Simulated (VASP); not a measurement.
# NbZn3 (R-3m) in VASP: single point with PBEsol

Aim: the single point of NbZn3 with PBEsol.

Program: VASP 6.6.1. These are calculated values, not measurements. Logs are shortened: lines on timing, memory, paths and dates and some standing lists are left out, and cuts for length are marked.

### 1 The cell of the first run

The structure is trigonal, space group R-3m (No. 166). Conventional cell: a = 5.508 Å, b = 5.508 Å, c = 6.950 Å, α = 90.00°, β = 90.00°, γ = 120.00°. Nb (site symmetry -3m) has 12 Zn at 2.75 to 2.81 Å within 3.6 Å. Within 3.6 Å of Zn (site symmetry 2/m) lie 8 Zn at 2.75 to 2.81 Å and 4 Nb at 2.75 to 2.81 Å.

### 2 Single point, PBEsol (equal xy, yz and zx shear strains of +2 %)

Contents of INCAR:

```
SYSTEM = NbZn3
PREC     = Accurate       ! precision mode
ENCUT    = 520            ! plane-wave cutoff, eV
EDIFF    = 1E-6           ! SCF threshold, eV
ISMEAR   = -1             ! smearing method
SIGMA    = 0.05           ! smearing width, eV
LREAL    = .FALSE.        ! projectors in reciprocal space
LASPH    = .TRUE.         ! aspherical terms in the spheres
NELM     = 100            ! most SCF steps
ALGO     = Normal         ! electronic algorithm
ISIF     = 2              ! what is computed and relaxed
LWAVE    = .FALSE.        ! write WAVECAR
LCHARG   = .FALSE.        ! write CHGCAR
GGA      = PS             ! functional
NBANDS   = 32             ! bands
```

Contents of KPOINTS:

```
Automatic mesh
0
G
  10 10 10
  0 0 0
```

Contents of POSCAR:

```
NbZn3
1.0
    3.9340000000      0.0393400000      0.0393400000
    0.0393400000      3.9340000000      0.0393400000
    0.0393400000      0.0393400000      3.9340000000
Nb Zn
1 3
Direct
    0.0000000000      0.0000000000      0.0000000000
    0.0000000000      0.5000000000      0.5000000000
    0.5000000000      0.0000000000      0.5000000000
    0.5000000000      0.5000000000      0.0000000000
```

Potentials or basis: VASP PAW PBE potentials, release 64 (Nb_sv, Zn).

Run with:

```
> cat potpaw_PBE.64/Nb_sv/POTCAR potpaw_PBE.64/Zn/POTCAR > POTCAR
> mpirun -np 1 vasp_std > vasp.out
```

OUTCAR:

```text
SYSTEM = NbZn3
   PREC = Accurate
   ENCUT = 520
   EDIFF = 1E-6
   ISMEAR = -1
   LREAL = .FALSE.
   LASPH = .TRUE.
   NELM = 100
   ISIF = 2
   GGA = PS

 ion  position               nearest neighbor table
   1  0.000  0.000  0.000-   2 2.75   3 2.75   2 2.75   4 2.75   3 2.75   4 2.75   2 2.81   2 2.81
                             3 2.81   4 2.81   3 2.81   4 2.81
   2  0.000  0.500  0.500-   1 2.75   4 2.75   1 2.75   3 2.75   3 2.75   4 2.75   1 2.81   1 2.81
                             3 2.81   4 2.81   4 2.81   3 2.81
   3  0.500  0.000  0.500-   1 2.75   4 2.75   2 2.75   4 2.75   1 2.75   2 2.75   1 2.81   4 2.81
                             2 2.81   4 2.81   1 2.81   2 2.81
   4  0.500  0.500  0.000-   2 2.75   3 2.75   1 2.75   3 2.75   1 2.75   2 2.75   1 2.81   3 2.81
                             2 2.81   3 2.81   2 2.81   1 2.81

  LATTYP: Found a trigonal (rhomboedric) cell.
 ALAT       =     3.9343933803
 COS(alpha) =     0.0200959808

  Lattice vectors:

 A1 = (   3.9340000000,   0.0393400000,   0.0393400000)
 A2 = (   0.0393400000,   3.9340000000,   0.0393400000)
 A3 = (   0.0393400000,   0.0393400000,   3.9340000000)

Analysis of symmetry for initial positions (statically):
=====================================================================
 Subroutine PRICEL returns:
 Original cell was already a primitive cell.

 Routine SETGRP: Setting up the symmetry group for a
 trigonal (rhombohedral) supercell.

 Subroutine GETGRP returns: Found 12 space group operations
 (whereof 12 operations were pure point group operations)
 out of a pool of 12 trial point group operations.

The static configuration has the point symmetry D_3d.

Analysis of symmetry for dynamics (positions and initial velocities):
=====================================================================
 Subroutine PRICEL returns:
 Original cell was already a primitive cell.

 Routine SETGRP: Setting up the symmetry group for a
 trigonal (rhombohedral) supercell.

 Subroutine GETGRP returns: Found 12 space group operations
 (whereof 12 operations were pure point group operations)
 out of a pool of 12 trial point group operations.

The dynamic configuration has the point symmetry D_3d.

 Subroutine INISYM returns: Found 12 space group operations
 (whereof 12 operations are pure point group operations),
 and found     1 'primitive' translations

----------------------------------------------------------------------------------------

                                     Primitive cell

  volume of cell :      60.8658

  direct lattice vectors                    reciprocal lattice vectors
     3.934000000  0.039340000  0.039340000     0.254244550 -0.002517273 -0.002517273
     0.039340000  3.934000000  0.039340000    -0.002517273  0.254244550 -0.002517273
     0.039340000  0.039340000  3.934000000    -0.002517273 -0.002517273  0.254244550

  length of vectors
     3.934393380  3.934393380  3.934393380     0.254269472  0.254269472  0.254269472

  position of ions in fractional coordinates (direct lattice)
     0.000000000  0.000000000  0.000000000
     0.000000000  0.500000000  0.500000000
     0.500000000  0.000000000  0.500000000
     0.500000000  0.500000000  0.000000000

  ion indices of the primitive-cell ions
   primitive index   ion index
                 1           1
                 2           2
                 3           3
                 4           4

----------------------------------------------------------------------------------------

 KPOINTS: Automatic mesh

Automatic generation of k-mesh.
 Grid dimensions read from file:
 generate k-points for:   10   10   10

 Generating k-lattice:

  Cartesian coordinates                     Fractional coordinates (reciprocal lattice)
     0.025424455 -0.000251727 -0.000251727     0.100000000  0.000000000  0.000000000
    -0.000251727  0.025424455 -0.000251727     0.000000000  0.100000000  0.000000000
    -0.000251727 -0.000251727  0.025424455     0.000000000  0.000000000  0.100000000

  Length of vectors
     0.025426947  0.025426947  0.025426947

  Shift w.r.t. Gamma in fractional coordinates (k-lattice)
     0.000000000  0.000000000  0.000000000

 Subroutine IBZKPT returns following result:
 ===========================================

 Found    116 irreducible k-points:

 Following reciprocal coordinates:
            Coordinates               Weight
  0.000000  0.000000  0.000000      1.000000
  0.100000  0.000000  0.000000      6.000000
  0.200000  0.000000  0.000000      6.000000
  0.300000  0.000000  0.000000      6.000000
  0.400000  0.000000  0.000000      6.000000
  0.500000 -0.000000  0.000000      3.000000
[... 16 lines left out ...]
  0.300000  0.300000  0.000000      6.000000
  0.400000  0.300000  0.000000     12.000000
 [... further k-points ...]
   k-points           NKPTS =    116   k-points in BZ     NKDIM =    116   number of bands    NBANDS=     32
   number of dos      NEDOS =    301   number of ions     NIONS =      4
   total plane-waves  NPLWV =  27000
   dimension x,y,z NGX =    30 NGY =   30 NGZ =   30
   dimension x,y,z NGXF=    60 NGYF=   60 NGZF=   60
   ions per type =               1   3
   NGX,Y,Z   is equivalent  to a cutoff of  12.68, 12.68, 12.68 a.u.
   NGXF,Y,Z  is equivalent  to a cutoff of  25.35, 25.35, 25.35 a.u.
 SYSTEM =  NbZn3
   PREC   = accura    normal or accurate (medium, high low for compatibility)
   ISTART =      0    job   : 0-new  1-cont  2-samecut
   ICHARG =      2    charge: 1-file 2-atom 10-const
   ISPIN  =      1    spin polarized calculation?
   LNONCOLLINEAR =      F non collinear calculations
   LSORBIT =      F    spin-orbit coupling
   LASPH  =      T    aspherical Exc in radial PAW
   ENCUT  =  520.0 eV  38.22 Ry    6.18 a.u.   7.32  7.32  7.32*2*pi/ulx,y,z
   NELM   =    100;   NELMIN=  2; NELMDL= -5     # of ELM steps
   EDIFF  = 0.1E-05   stopping-criterion for ELM
   LREAL  =      F    real-space projection
   EDIFFG = 0.1E-04   stopping-criterion for IOM
   NSW    =      0    number of steps for IOM
   IBRION =     -1    ionic relax: 0-MD 1-quasi-New 2-CG
   NFREE  =      0    steps in history (QN), initial steepest desc. (CG)
   ISIF   =      2    stress and relaxation
   ISYM   =      2    0-nonsym 1-usesym 2-fastsym
   POTIM  = 0.5000    time-step for ionic-motion
   TEBEG  =    0.0;   TEEND  =   0.0 temperature during run
   PSTRESS=    0.0 pullay stress
   NELECT =      49.0000    total number of electrons
   NUPDOWN=      -1.0000    fix difference up-down
   EMIN   =  10.00;   EMAX   =-10.00  energy-range for DOS
   EFERMI =   0.00;   METHOD = LEGACY
   ISMEAR =    -1;   SIGMA  =   0.05  broadening in eV -4-tet -1-fermi 0-gaus
   EFERMI_NEDOS =   21; number of points for ismear=-14 and -15
   IALGO  =     38    algorithm
   IMIX   =      4    mixing-type and parameters
     AMIX     =   0.40;   BMIX     =  1.00
     AMIX_MAG =   1.60;   BMIX_MAG =  1.00
  volume/ion in A,a.u.               =      15.22       102.69
  Fermi-wavevector in a.u.,A,eV,Ry     =   1.522938  2.877936 31.556552  2.319341
  Thomas-Fermi vector in A             =   2.631450
   LORBIT       =      0    0 simple, 1 ext, 2 COOP (PROOUT), +10 PAW based schemes
   GGA     = PS    functional components
   LHFCALC =     F    Hartree Fock is set to
   AEXX    =    0.0000 exact exchange contribution
   IVDW    =     0    specifies the selected vdW correction
   LEPSILON=     F    determine dielectric tensor
   LRPA    =     F    only Hartree local field effects (RPA)
 non-spin polarized calculation
  energy-cutoff  :      520.00
  volume of cell :       60.87
 maximum number of plane-waves:      1659
 NGX is ok and might be reduce to    30
   NGX = 15   NGY = 15   NGZ = 15

 number of electron      48.9999989 magnetization

 Free energy of the ion-electron system (eV)
  ---------------------------------------------------
  ext. energy  EPLUGINS =         0.00000000
  ---------------------------------------------------
  free energy    TOTEN  =       -16.35343182 eV

  energy without entropy =      -16.34404862  energy(sigma->0) =      -16.34874022

 E-fermi :   5.1266     XC(G=0): -12.2190

 val. band max:        5.1121895055   @ k =  -0.3000   0.3000   0.1000
 cond. band min:       5.1615395892   @ k =  -0.3000  -0.3000   0.1000
 fundamental gap:      0.0493500837
 Fermi energy:         5.1266406386

 k-point     1 :       0.0000    0.0000    0.0000
  band No.  band energies     occupation
      1     -49.4136      2.00000
      2     -25.5137      2.00000
      3     -25.4962      2.00000
      4     -25.4962      2.00000
      5      -4.0722      2.00000
      6      -2.3985      2.00000
[... 24 lines left out ...]
     31      11.7806      0.00000
     32      13.0117      0.00000

 k-point     2 :       0.1000    0.0000    0.0000
  band No.  band energies     occupation
      1     -49.4134      2.00000
      2     -25.5156      2.00000
      3     -25.4990      2.00000
      4     -25.4960      2.00000
      5      -3.9632      2.00000
      6      -2.3743      2.00000
[... 24 lines left out ...]
     31      12.1385      0.00000
     32      13.1404      0.00000

 k-point     3 :       0.2000    0.0000    0.0000
  band No.  band energies     occupation
      1     -49.4129      2.00000
      2     -25.5237      2.00000
      3     -25.5031      2.00000
      4     -25.4956      2.00000
      5      -3.6446      2.00000
      6      -2.3063      2.00000
[... 24 lines left out ...]
     31      13.2041      0.00000
     32      13.4134      0.00000

 k-point     4 :       0.3000    0.0000    0.0000
  band No.  band energies     occupation
      1     -49.4123      2.00000
      2     -25.5373      2.00000
      3     -25.5046      2.00000
      4     -25.4951      2.00000
      5      -3.1500      2.00000
      6      -2.2049      2.00000
[... 654 lines left out ...]
     31      12.1860      0.00000
     32      13.8690      0.00000

 k-point    23 :       0.3000    0.3000    0.0000
  band No.  band energies     occupation
      1     -49.4111      2.00000
      2     -25.5405      2.00000
      3     -25.5239      2.00000
      4     -25.4981      2.00000
      5      -2.4952      2.00000
      6      -2.0750      2.00000
[... 24 lines left out ...]
     31      12.6125      0.00000
     32      13.2487      0.00000

 k-point    24 :       0.4000    0.3000    0.0000
  band No.  band energies     occupation
      1     -49.4106      2.00000
      2     -25.5475      2.00000
      3     -25.5272      2.00000
      4     -25.4978      2.00000
      5      -2.2131      2.00000
      6      -2.0253      2.00000
[... 24 lines left out ...]
     31      12.6967      0.00000
     32      12.7823      0.00000

 [... further k-points ...]

------------------------ aborting loop because EDIFF is reached ----------------------------------------

  FORCE on cell =-STRESS in cart. coord.  units (eV):
  Direction    XX          YY          ZZ          XY          YZ          ZX
  --------------------------------------------------------------------------------------
  -------------------------------------------------------------------------------------
  Total       -1.9229601     -1.9229601     -1.9229601     -0.6882022     -0.6882022     -0.6882022
  in kB      -50.6182622    -50.6182622    -50.6182622    -18.1156129    -18.1156129    -18.1156129
  external PRESSURE =     -50.6182622 kB  Pullay stress =       0.0000000 kB

 VOLUME and BASIS-vectors are now :
 -----------------------------------------------------------------------------
  energy-cutoff  :      520.00
  volume of cell :       60.87
      direct lattice vectors                 reciprocal lattice vectors
     3.934000000  0.039340000  0.039340000     0.254244550 -0.002517273 -0.002517273
     0.039340000  3.934000000  0.039340000    -0.002517273  0.254244550 -0.002517273
     0.039340000  0.039340000  3.934000000    -0.002517273 -0.002517273  0.254244550

 POSITION                                       TOTAL-FORCE (eV/Angst)
 -----------------------------------------------------------------------------------
      0.00000      0.00000      0.00000        -0.000000     -0.000000     -0.000000
      0.03934      1.98667      1.98667         0.000000     -0.000000     -0.000000
      1.98667      0.03934      1.98667         0.000000      0.000000      0.000000
      1.98667      1.98667      0.03934        -0.000000      0.000000     -0.000000
 -----------------------------------------------------------------------------------
    total drift:                                0.000000      0.000000     -0.000000

  FREE ENERGIE OF THE ION-ELECTRON SYSTEM (eV)
  ---------------------------------------------------
  free  energy   TOTEN  =       -16.3534318216 eV

  energy  without entropy=      -16.3440486150  energy(sigma->0) =      -16.34874022
```

Wall time 3 min (1 thread of AMD EPYC 9R14 (Zen 4), shared host); peak memory 0.28 GiB.

What came out:

```
Free energy            : -16.3534 eV
Pressure               : -5.1 GPa
Band gap on the k mesh : zero (an odd number of electrons rules out a gap without spin polarisation)
```

Stress tensor (GPa, compression positive):
```
-5.06 -1.81 -1.81
-1.81 -5.06 -1.81
-1.81 -1.81 -5.06
```

Caveat: the cell differs from its parent crystal (equal xy, yz and zx shear strains of +2 %); the cell stands under tension; the PAW data sets were made with another functional, which shifts forces and pressure a little.
